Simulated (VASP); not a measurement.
# SrTl (P4/mmm) in VASP: a series of runs

Runs on SrTl. Level: PBEsol. Tasks: single point.

Everything below comes from runs of VASP 6.6.1. Logs are shortened: lines on timing, memory, paths and dates and some standing lists are left out, and cuts for length are marked.

## Step 1: The cell of the first run

It takes space group P4/mmm (No. 123, tetragonal). Conventional cell: a = 3.931 Å, b = 3.931 Å, c = 4.133 Å, α = 90.00°, β = 90.00°, γ = 90.00°. Sr (site symmetry 4/mmm) has 8 Tl at 3.46 Å and 6 Sr at 3.93 to 4.13 Å within 4.6 Å. Within 4.6 Å of Tl (site symmetry 4/mmm) lie 8 Sr at 3.46 Å and 6 Tl at 3.93 to 4.13 Å.

## Step 2: Single point, PBEsol (strain -0.025 along x and y, +0.025 along z)

Input file INCAR:

```
SYSTEM = SrTl
PREC = Accurate
ENCUT = 520
EDIFF = 1E-6
ISMEAR = 0
SIGMA = 0.15
LREAL = .False.
LASPH = .True.
NELM = 60
ALGO = Fast
ISIF = 2
LWAVE = .False.
LCHARG = .False.
GGA = PS
NBANDS = 18
```

Input file KPOINTS:

```
Automatic mesh
0
Gamma
  12 12 12
  0 0 0
```

Input file POSCAR:

```
SrTl
1.0
    3.9312000000      0.0000000000      0.0000000000
    0.0000000000      3.9312000000      0.0000000000
    0.0000000000      0.0000000000      4.1328000000
Sr Tl
1 1
Direct
    0.0000000000      0.0000000000      0.0000000000
    0.5000000000      0.5000000000      0.5000000000
```

Potentials or basis: VASP PAW PBE potentials, release 64 (Sr_sv, Tl_d).

Started as:

```
$ cat potpaw_PBE.64/Sr_sv/POTCAR potpaw_PBE.64/Tl_d/POTCAR > POTCAR
$ mpirun -np 1 vasp_std > vasp.out
```

OUTCAR:

```text
SYSTEM = SrTl
   PREC = Accurate
   ENCUT = 520
   EDIFF = 1E-6
   ISMEAR = 0
   LREAL = .False.
   LASPH = .True.
   NELM = 60
   ISIF = 2
   GGA = PS

 ion  position               nearest neighbor table
   1  0.000  0.000  0.000-   2 3.46   2 3.46   2 3.46   2 3.46   2 3.46   2 3.46   2 3.46   2 3.46

   2  0.500  0.500  0.500-   1 3.46   1 3.46   1 3.46   1 3.46   1 3.46   1 3.46   1 3.46   1 3.46

  LATTYP: Found a simple tetragonal cell.
 ALAT       =     3.9312000000
 C/A-ratio  =     1.0512820513

  Lattice vectors:

 A1 = (   3.9312000000,   0.0000000000,   0.0000000000)
 A2 = (   0.0000000000,   3.9312000000,   0.0000000000)
 A3 = (   0.0000000000,   0.0000000000,   4.1328000000)

Analysis of symmetry for initial positions (statically):
=====================================================================
 Subroutine PRICEL returns:
 Original cell was already a primitive cell.

 Routine SETGRP: Setting up the symmetry group for a
 simple tetragonal supercell.

 Subroutine GETGRP returns: Found 16 space group operations
 (whereof 16 operations were pure point group operations)
 out of a pool of 16 trial point group operations.

The static configuration has the point symmetry D_4h.

Analysis of symmetry for dynamics (positions and initial velocities):
=====================================================================
 Subroutine PRICEL returns:
 Original cell was already a primitive cell.

 Routine SETGRP: Setting up the symmetry group for a
 simple tetragonal supercell.

 Subroutine GETGRP returns: Found 16 space group operations
 (whereof 16 operations were pure point group operations)
 out of a pool of 16 trial point group operations.

The dynamic configuration has the point symmetry D_4h.

 Subroutine INISYM returns: Found 16 space group operations
 (whereof 16 operations are pure point group operations),
 and found     1 'primitive' translations

----------------------------------------------------------------------------------------

                                     Primitive cell

  volume of cell :      63.8697

  direct lattice vectors                    reciprocal lattice vectors
     3.931200000  0.000000000  0.000000000     0.254375254  0.000000000  0.000000000
     0.000000000  3.931200000  0.000000000     0.000000000  0.254375254  0.000000000
     0.000000000  0.000000000  4.132800000     0.000000000  0.000000000  0.241966705

  length of vectors
     3.931200000  3.931200000  4.132800000     0.254375254  0.254375254  0.241966705

  position of ions in fractional coordinates (direct lattice)
     0.000000000  0.000000000  0.000000000
     0.500000000  0.500000000  0.500000000

  ion indices of the primitive-cell ions
   primitive index   ion index
                 1           1
                 2           2

----------------------------------------------------------------------------------------

 KPOINTS: Automatic mesh

Automatic generation of k-mesh.
 Grid dimensions read from file:
 generate k-points for:   12   12   12

 Generating k-lattice:

  Cartesian coordinates                     Fractional coordinates (reciprocal lattice)
     0.021197938  0.000000000  0.000000000     0.083333333  0.000000000  0.000000000
     0.000000000  0.021197938  0.000000000     0.000000000  0.083333333  0.000000000
     0.000000000  0.000000000  0.020163892     0.000000000  0.000000000  0.083333333

  Length of vectors
     0.021197938  0.021197938  0.020163892

  Shift w.r.t. Gamma in fractional coordinates (k-lattice)
     0.000000000  0.000000000  0.000000000

 Subroutine IBZKPT returns following result:
 ===========================================

 Found    196 irreducible k-points:

 Following reciprocal coordinates:
            Coordinates               Weight
  0.000000  0.000000  0.000000      1.000000
  0.083333  0.000000  0.000000      4.000000
  0.166667  0.000000  0.000000      4.000000
  0.250000  0.000000  0.000000      4.000000
  0.333333  0.000000  0.000000      4.000000
  0.416667  0.000000  0.000000      4.000000
[... 16 lines left out ...]
  0.333333  0.333333  0.000000      4.000000
  0.416667  0.333333  0.000000      8.000000
 [... further k-points ...]
   k-points           NKPTS =    196   k-points in BZ     NKDIM =    196   number of bands    NBANDS=     18
   number of dos      NEDOS =    301   number of ions     NIONS =      2
   total plane-waves  NPLWV =  28800
   dimension x,y,z NGX =    30 NGY =   30 NGZ =   32
   dimension x,y,z NGXF=    60 NGYF=   60 NGZF=   64
   ions per type =               1   1
   NGX,Y,Z   is equivalent  to a cutoff of  12.69, 12.69, 12.87 a.u.
   NGXF,Y,Z  is equivalent  to a cutoff of  25.37, 25.37, 25.74 a.u.
 SYSTEM =  SrTl
   PREC   = accura    normal or accurate (medium, high low for compatibility)
   ISTART =      0    job   : 0-new  1-cont  2-samecut
   ICHARG =      2    charge: 1-file 2-atom 10-const
   ISPIN  =      1    spin polarized calculation?
   LNONCOLLINEAR =      F non collinear calculations
   LSORBIT =      F    spin-orbit coupling
   LASPH  =      T    aspherical Exc in radial PAW
   ENCUT  =  520.0 eV  38.22 Ry    6.18 a.u.   7.31  7.31  7.68*2*pi/ulx,y,z
   NELM   =     60;   NELMIN=  2; NELMDL= -5     # of ELM steps
   EDIFF  = 0.1E-05   stopping-criterion for ELM
   LREAL  =      F    real-space projection
   EDIFFG = 0.1E-04   stopping-criterion for IOM
   NSW    =      0    number of steps for IOM
   IBRION =     -1    ionic relax: 0-MD 1-quasi-New 2-CG
   NFREE  =      0    steps in history (QN), initial steepest desc. (CG)
   ISIF   =      2    stress and relaxation
   ISYM   =      2    0-nonsym 1-usesym 2-fastsym
   POTIM  = 0.5000    time-step for ionic-motion
   TEBEG  =    0.0;   TEEND  =   0.0 temperature during run
   PSTRESS=    0.0 pullay stress
   NELECT =      23.0000    total number of electrons
   NUPDOWN=      -1.0000    fix difference up-down
   EMIN   =  10.00;   EMAX   =-10.00  energy-range for DOS
   EFERMI =   0.00;   METHOD = LEGACY
   ISMEAR =     0;   SIGMA  =   0.15  broadening in eV -4-tet -1-fermi 0-gaus
   EFERMI_NEDOS =   21; number of points for ismear=-14 and -15
   IALGO  =     68    algorithm
   IMIX   =      4    mixing-type and parameters
     AMIX     =   0.40;   BMIX     =  1.00
     AMIX_MAG =   1.60;   BMIX_MAG =  1.00
  volume/ion in A,a.u.               =      31.93       215.51
  Fermi-wavevector in a.u.,A,eV,Ry     =   1.164714  2.200990 18.457095  1.356558
  Thomas-Fermi vector in A             =   2.301248
   LORBIT       =      0    0 simple, 1 ext, 2 COOP (PROOUT), +10 PAW based schemes
   GGA     = PS    functional components
   LHFCALC =     F    Hartree Fock is set to
   AEXX    =    0.0000 exact exchange contribution
   IVDW    =     0    specifies the selected vdW correction
   LEPSILON=     F    determine dielectric tensor
   LRPA    =     F    only Hartree local field effects (RPA)
 non-spin polarized calculation
 RMM-DIIS sequential band-by-band and
 Gauss-broadening in eV      SIGMA  =   0.15
  energy-cutoff  :      520.00
  volume of cell :       63.87
 maximum number of plane-waves:      1744
 NGX is ok and might be reduce to    30
   NGX = 15   NGY = 15   NGZ = 15

 number of electron      22.9999996 magnetization

 Free energy of the ion-electron system (eV)
  ---------------------------------------------------
  ext. energy  EPLUGINS =         0.00000000
  ---------------------------------------------------
  free energy    TOTEN  =        -5.40977700 eV

  energy without entropy =       -5.39523248  energy(sigma->0) =       -5.40250474

 E-fermi :   4.4927     XC(G=0):  -9.5642

 val. band max:        4.4902271861   @ k =   0.2500   0.1667   0.3333
 cond. band min:       4.4968605162   @ k =   0.4167   0.0833   0.2500
 fundamental gap:      0.0066333302
 Fermi energy:         4.4926525424

 k-point     1 :       0.0000    0.0000    0.0000
  band No.  band energies     occupation
      1     -31.1671      2.00000
      2     -13.1608      2.00000
      3     -13.1248      2.00000
      4     -13.1248      2.00000
      5      -6.9744      2.00000
      6      -6.9447      2.00000
[... 10 lines left out ...]
     17       9.5990      0.00000
     18       9.6315      0.00000

 k-point     2 :       0.0833    0.0000    0.0000
  band No.  band energies     occupation
      1     -31.1660      2.00000
      2     -13.1595      2.00000
      3     -13.1452      2.00000
      4     -13.1235      2.00000
      5      -6.9655      2.00000
      6      -6.9390      2.00000
[... 10 lines left out ...]
     17       9.7465      0.00000
     18       9.8463      0.00000

 k-point     3 :       0.1667    0.0000    0.0000
  band No.  band energies     occupation
      1     -31.1631      2.00000
      2     -13.2003      2.00000
      3     -13.1561      2.00000
      4     -13.1202      2.00000
      5      -6.9525      2.00000
      6      -6.9125      2.00000
[... 10 lines left out ...]
     17      10.1380      0.00000
     18      10.5099      0.00000

 k-point     4 :       0.2500    0.0000    0.0000
  band No.  band energies     occupation
      1     -31.1592      2.00000
      2     -13.2740      2.00000
      3     -13.1514      2.00000
      4     -13.1155      2.00000
      5      -6.9445      2.00000
      6      -6.8665      2.00000
[... 375 lines left out ...]
      4     -13.1241      2.00000
      5      -6.9087      2.00000
      6      -6.8796      2.00000
[... 10 lines left out ...]
     17      10.2985      0.00000
     18      11.3392      0.00000

 k-point    23 :       0.3333    0.3333    0.0000
  band No.  band energies     occupation
      1     -31.1439      2.00000
      2     -13.3157      2.00000
      3     -13.2995      2.00000
      4     -13.1231      2.00000
      5      -6.9145      2.00000
      6      -6.8824      2.00000
[... 10 lines left out ...]
     17       9.8602      0.00000
     18      11.2322      0.00000

 k-point    24 :       0.4167    0.3333    0.0000
  band No.  band energies     occupation
      1     -31.1412      2.00000
      2     -13.3545      2.00000
      3     -13.2978      2.00000
      4     -13.1172      2.00000
      5      -6.9318      2.00000
      6      -6.8882      2.00000
[... 10 lines left out ...]
     17      10.2217      0.00000
     18      10.6321      0.00000

 [... further k-points ...]

------------------------ aborting loop because EDIFF is reached ----------------------------------------

  FORCE on cell =-STRESS in cart. coord.  units (eV):
  Direction    XX          YY          ZZ          XY          YZ          ZX
  --------------------------------------------------------------------------------------
  -------------------------------------------------------------------------------------
  Total        0.2982461      0.2982461      0.0254939      0.0000000      0.0000000      0.0000000
  in kB        7.4815342      7.4815342      0.6395176      0.0000000      0.0000000      0.0000000
  external PRESSURE =       5.2008620 kB  Pullay stress =       0.0000000 kB

 VOLUME and BASIS-vectors are now :
 -----------------------------------------------------------------------------
  energy-cutoff  :      520.00
  volume of cell :       63.87
      direct lattice vectors                 reciprocal lattice vectors
     3.931200000  0.000000000  0.000000000     0.254375254  0.000000000  0.000000000
     0.000000000  3.931200000  0.000000000     0.000000000  0.254375254  0.000000000
     0.000000000  0.000000000  4.132800000     0.000000000  0.000000000  0.241966705

 POSITION                                       TOTAL-FORCE (eV/Angst)
 -----------------------------------------------------------------------------------
      0.00000      0.00000      0.00000         0.000000      0.000000      0.000000
      1.96560      1.96560      2.06640         0.000000      0.000000      0.000000
 -----------------------------------------------------------------------------------
    total drift:                                0.000000      0.000000      0.000000

  FREE ENERGIE OF THE ION-ELECTRON SYSTEM (eV)
  ---------------------------------------------------
  free  energy   TOTEN  =        -5.4097769975 eV

  energy  without entropy=       -5.3952324818  energy(sigma->0) =       -5.40250474
```

Wall time 80 s (1 thread of Intel Xeon 6975P-C (Granite Rapids), shared host); peak memory 0.35 GiB.

Results:

| Quantity | Value |
| --- | --- |
| Free energy | -5.4098 eV |
| Pressure | 0.5 GPa |

Stress tensor (GPa, compression positive):
```
0.75 0.00 0.00
0.00 0.75 0.00
0.00 0.00 0.06
```

Caveat: the cell differs from its parent crystal (strain -0.025 along x and y, +0.025 along z); the PAW data sets were made with another functional, which shifts forces and pressure a little; spin-orbit coupling is left out, which moves the levels of the heavy elements.

## Step 3: Single point, PBEsol (strain +0.000 along x and y, +0.025 along z)

Input file INCAR:

```
  PREC = Accurate
  ENCUT = 520
  EDIFF = 1E-6
  ISMEAR = 0
  SIGMA = 0.15
  LREAL = F
  LASPH = T
  NELM = 60
  ALGO = Fast
  ISIF = 2
  LWAVE = F
  LCHARG = F
  GGA = PS
  NBANDS = 18
```

Input file KPOINTS:

```
Automatic mesh
0
Gamma
  12 12 12
```

Input file POSCAR:

```
SrTl
1.0
    4.0320000000      0.0000000000      0.0000000000
    0.0000000000      4.0320000000      0.0000000000
    0.0000000000      0.0000000000      4.1328000000
Sr Tl
1 1
Direct
    0.0000000000      0.0000000000      0.0000000000
    0.5000000000      0.5000000000      0.5000000000
```

Potentials or basis: VASP PAW PBE potentials, release 64 (Sr_sv, Tl_d).

Started as:

```
$ cat potpaw_PBE.64/Sr_sv/POTCAR potpaw_PBE.64/Tl_d/POTCAR > POTCAR
$ mpirun -np 1 vasp_std > vasp.out
```

Wall time 85 s (1 thread of Intel Xeon 6975P-C (Granite Rapids), shared host); peak memory 0.36 GiB.

The run converged. Its results:

| Property | Result |
| --- | --- |
| Free energy | -5.4088 eV |
| Pressure | -1.0 GPa |

Stress tensor (GPa, compression positive):
```
-0.86  0.00  0.00
 0.00 -0.86  0.00
 0.00  0.00 -1.14
```

Levels at points of the mesh, in eV from the Fermi level:
```
           k point  band 8  band 9  band 10  band 11  band 12  band 13  band 14  band 15  band 16  band 17
(0.00, 0.00, 0.00)  -11.29  -11.28    -7.82     1.21     1.25     2.57     2.95     2.95     4.16     4.97
(0.50, 0.00, 0.00)  -11.28  -11.24    -6.32    -2.93     1.40     1.63     1.73     4.97     5.97     6.00
(0.50, 0.50, 0.00)  -11.31  -11.16    -5.86    -0.79    -0.79     1.00     3.55     3.55     4.30     4.48
(0.00, 0.00, 0.50)  -11.27  -11.26    -6.44    -2.98     1.57     1.69     1.69     5.07     5.59     6.15
(0.50, 0.00, 0.50)  -11.33  -11.17    -5.98    -0.90    -0.79     0.88     3.68     3.78     4.56     4.77
(0.50, 0.50, 0.50)  -11.16  -11.15    -4.72    -1.40    -1.40    -1.38     4.21     4.25     4.25     6.18
```

Caveat: the cell differs from its parent crystal (strain +0.000 along x and y, +0.025 along z); the PAW data sets were made with another functional, which shifts forces and pressure a little; spin-orbit coupling is left out, which moves the levels of the heavy elements.

## Step 4: Single point, PBEsol (strain +0.025 along x and y, -0.025 along z)

Input file INCAR:

```
ALGO     = Fast           # electronic algorithm
EDIFF    = 1E-6           # SCF threshold, eV
ENCUT    = 520            # plane-wave cutoff, eV
GGA      = PS             # functional
ISIF     = 2              # what is computed and relaxed
ISMEAR   = 0              # smearing method
LASPH    = T              # aspherical terms in the spheres
LCHARG   = F              # write CHGCAR
LREAL    = F              # projectors in reciprocal space
LWAVE    = F              # write WAVECAR
NBANDS   = 18             # bands
NELM     = 80             # most SCF steps
PREC     = Accurate       # precision mode
SIGMA    = 0.15           # smearing width, eV
```

Input file KPOINTS:

```
k-points
0
Gamma
  12 12 12
```

Input file POSCAR:

```
SrTl
1.0
    4.1328000000      0.0000000000      0.0000000000
    0.0000000000      4.1328000000      0.0000000000
    0.0000000000      0.0000000000      3.9312000000
Sr Tl
1 1
Direct
    0.0000000000      0.0000000000      0.0000000000
    0.5000000000      0.5000000000      0.5000000000
```

Started as:

```
$ cat potpaw_PBE.64/Sr_sv/POTCAR potpaw_PBE.64/Tl_d/POTCAR > POTCAR
$ mpirun -np 1 vasp_std > vasp.out
```

Wall time 74 s (1 thread of Intel Xeon 6975P-C (Granite Rapids), shared host); peak memory 0.36 GiB.

It converged, with:

```
Free energy : -5.4042 eV
Pressure    : -0.9 GPa
```

Stress tensor (GPa, compression positive):
```
-1.22  0.00  0.00
 0.00 -1.22  0.00
 0.00  0.00 -0.33
```

Levels at points of the mesh, in eV from the Fermi level:
```csv
k point,band 9,band 10,band 11,band 12,band 13,band 14
"(0.00, 0.00, 0.00)",-11.27,-7.82,1.21,1.23,2.57,2.57
"(0.50, 0.00, 0.00)",-11.25,-6.44,-2.97,1.36,1.56,2.05
"(0.50, 0.50, 0.00)",-11.17,-6.10,-0.90,-0.90,0.76,3.94
"(0.00, 0.00, 0.50)",-11.22,-6.18,-2.88,1.45,1.45,1.71
"(0.50, 0.00, 0.50)",-11.15,-5.85,-0.88,-0.67,1.01,3.44
"(0.50, 0.50, 0.50)",-11.14,-4.70,-1.41,-1.38,-1.38,4.23
```

Caveat: the cell differs from its parent crystal (strain +0.025 along x and y, -0.025 along z); the PAW data sets were made with another functional, which shifts forces and pressure a little; spin-orbit coupling is left out, which moves the levels of the heavy elements.

## Step 5: Summary

```tsv
cell	gap on the mesh (eV)	pressure (GPa)
a = 3.931, b = 3.931, c = 4.133 Å, 2 atoms	none	0.5
a = 4.032, b = 4.032, c = 4.133 Å, 2 atoms	none	-1.0
a = 4.133, b = 4.133, c = 3.931 Å, 2 atoms	none	-0.9
```

Alike in all rows: task single point; level PBEsol; potentials or basis VASP PAW PBE potentials, release 64 (Sr_sv, Tl_d); no spin polarisation; k mesh 12 × 12 × 12; cutoff (eV) 520; smearing gaussian 0.15 eV.

Caveats: the PAW data sets were made with another functional, which shifts forces and pressure a little; spin-orbit coupling is left out, which moves the levels of the heavy elements.

Absolute energies hang on the potentials; compare differences alone.
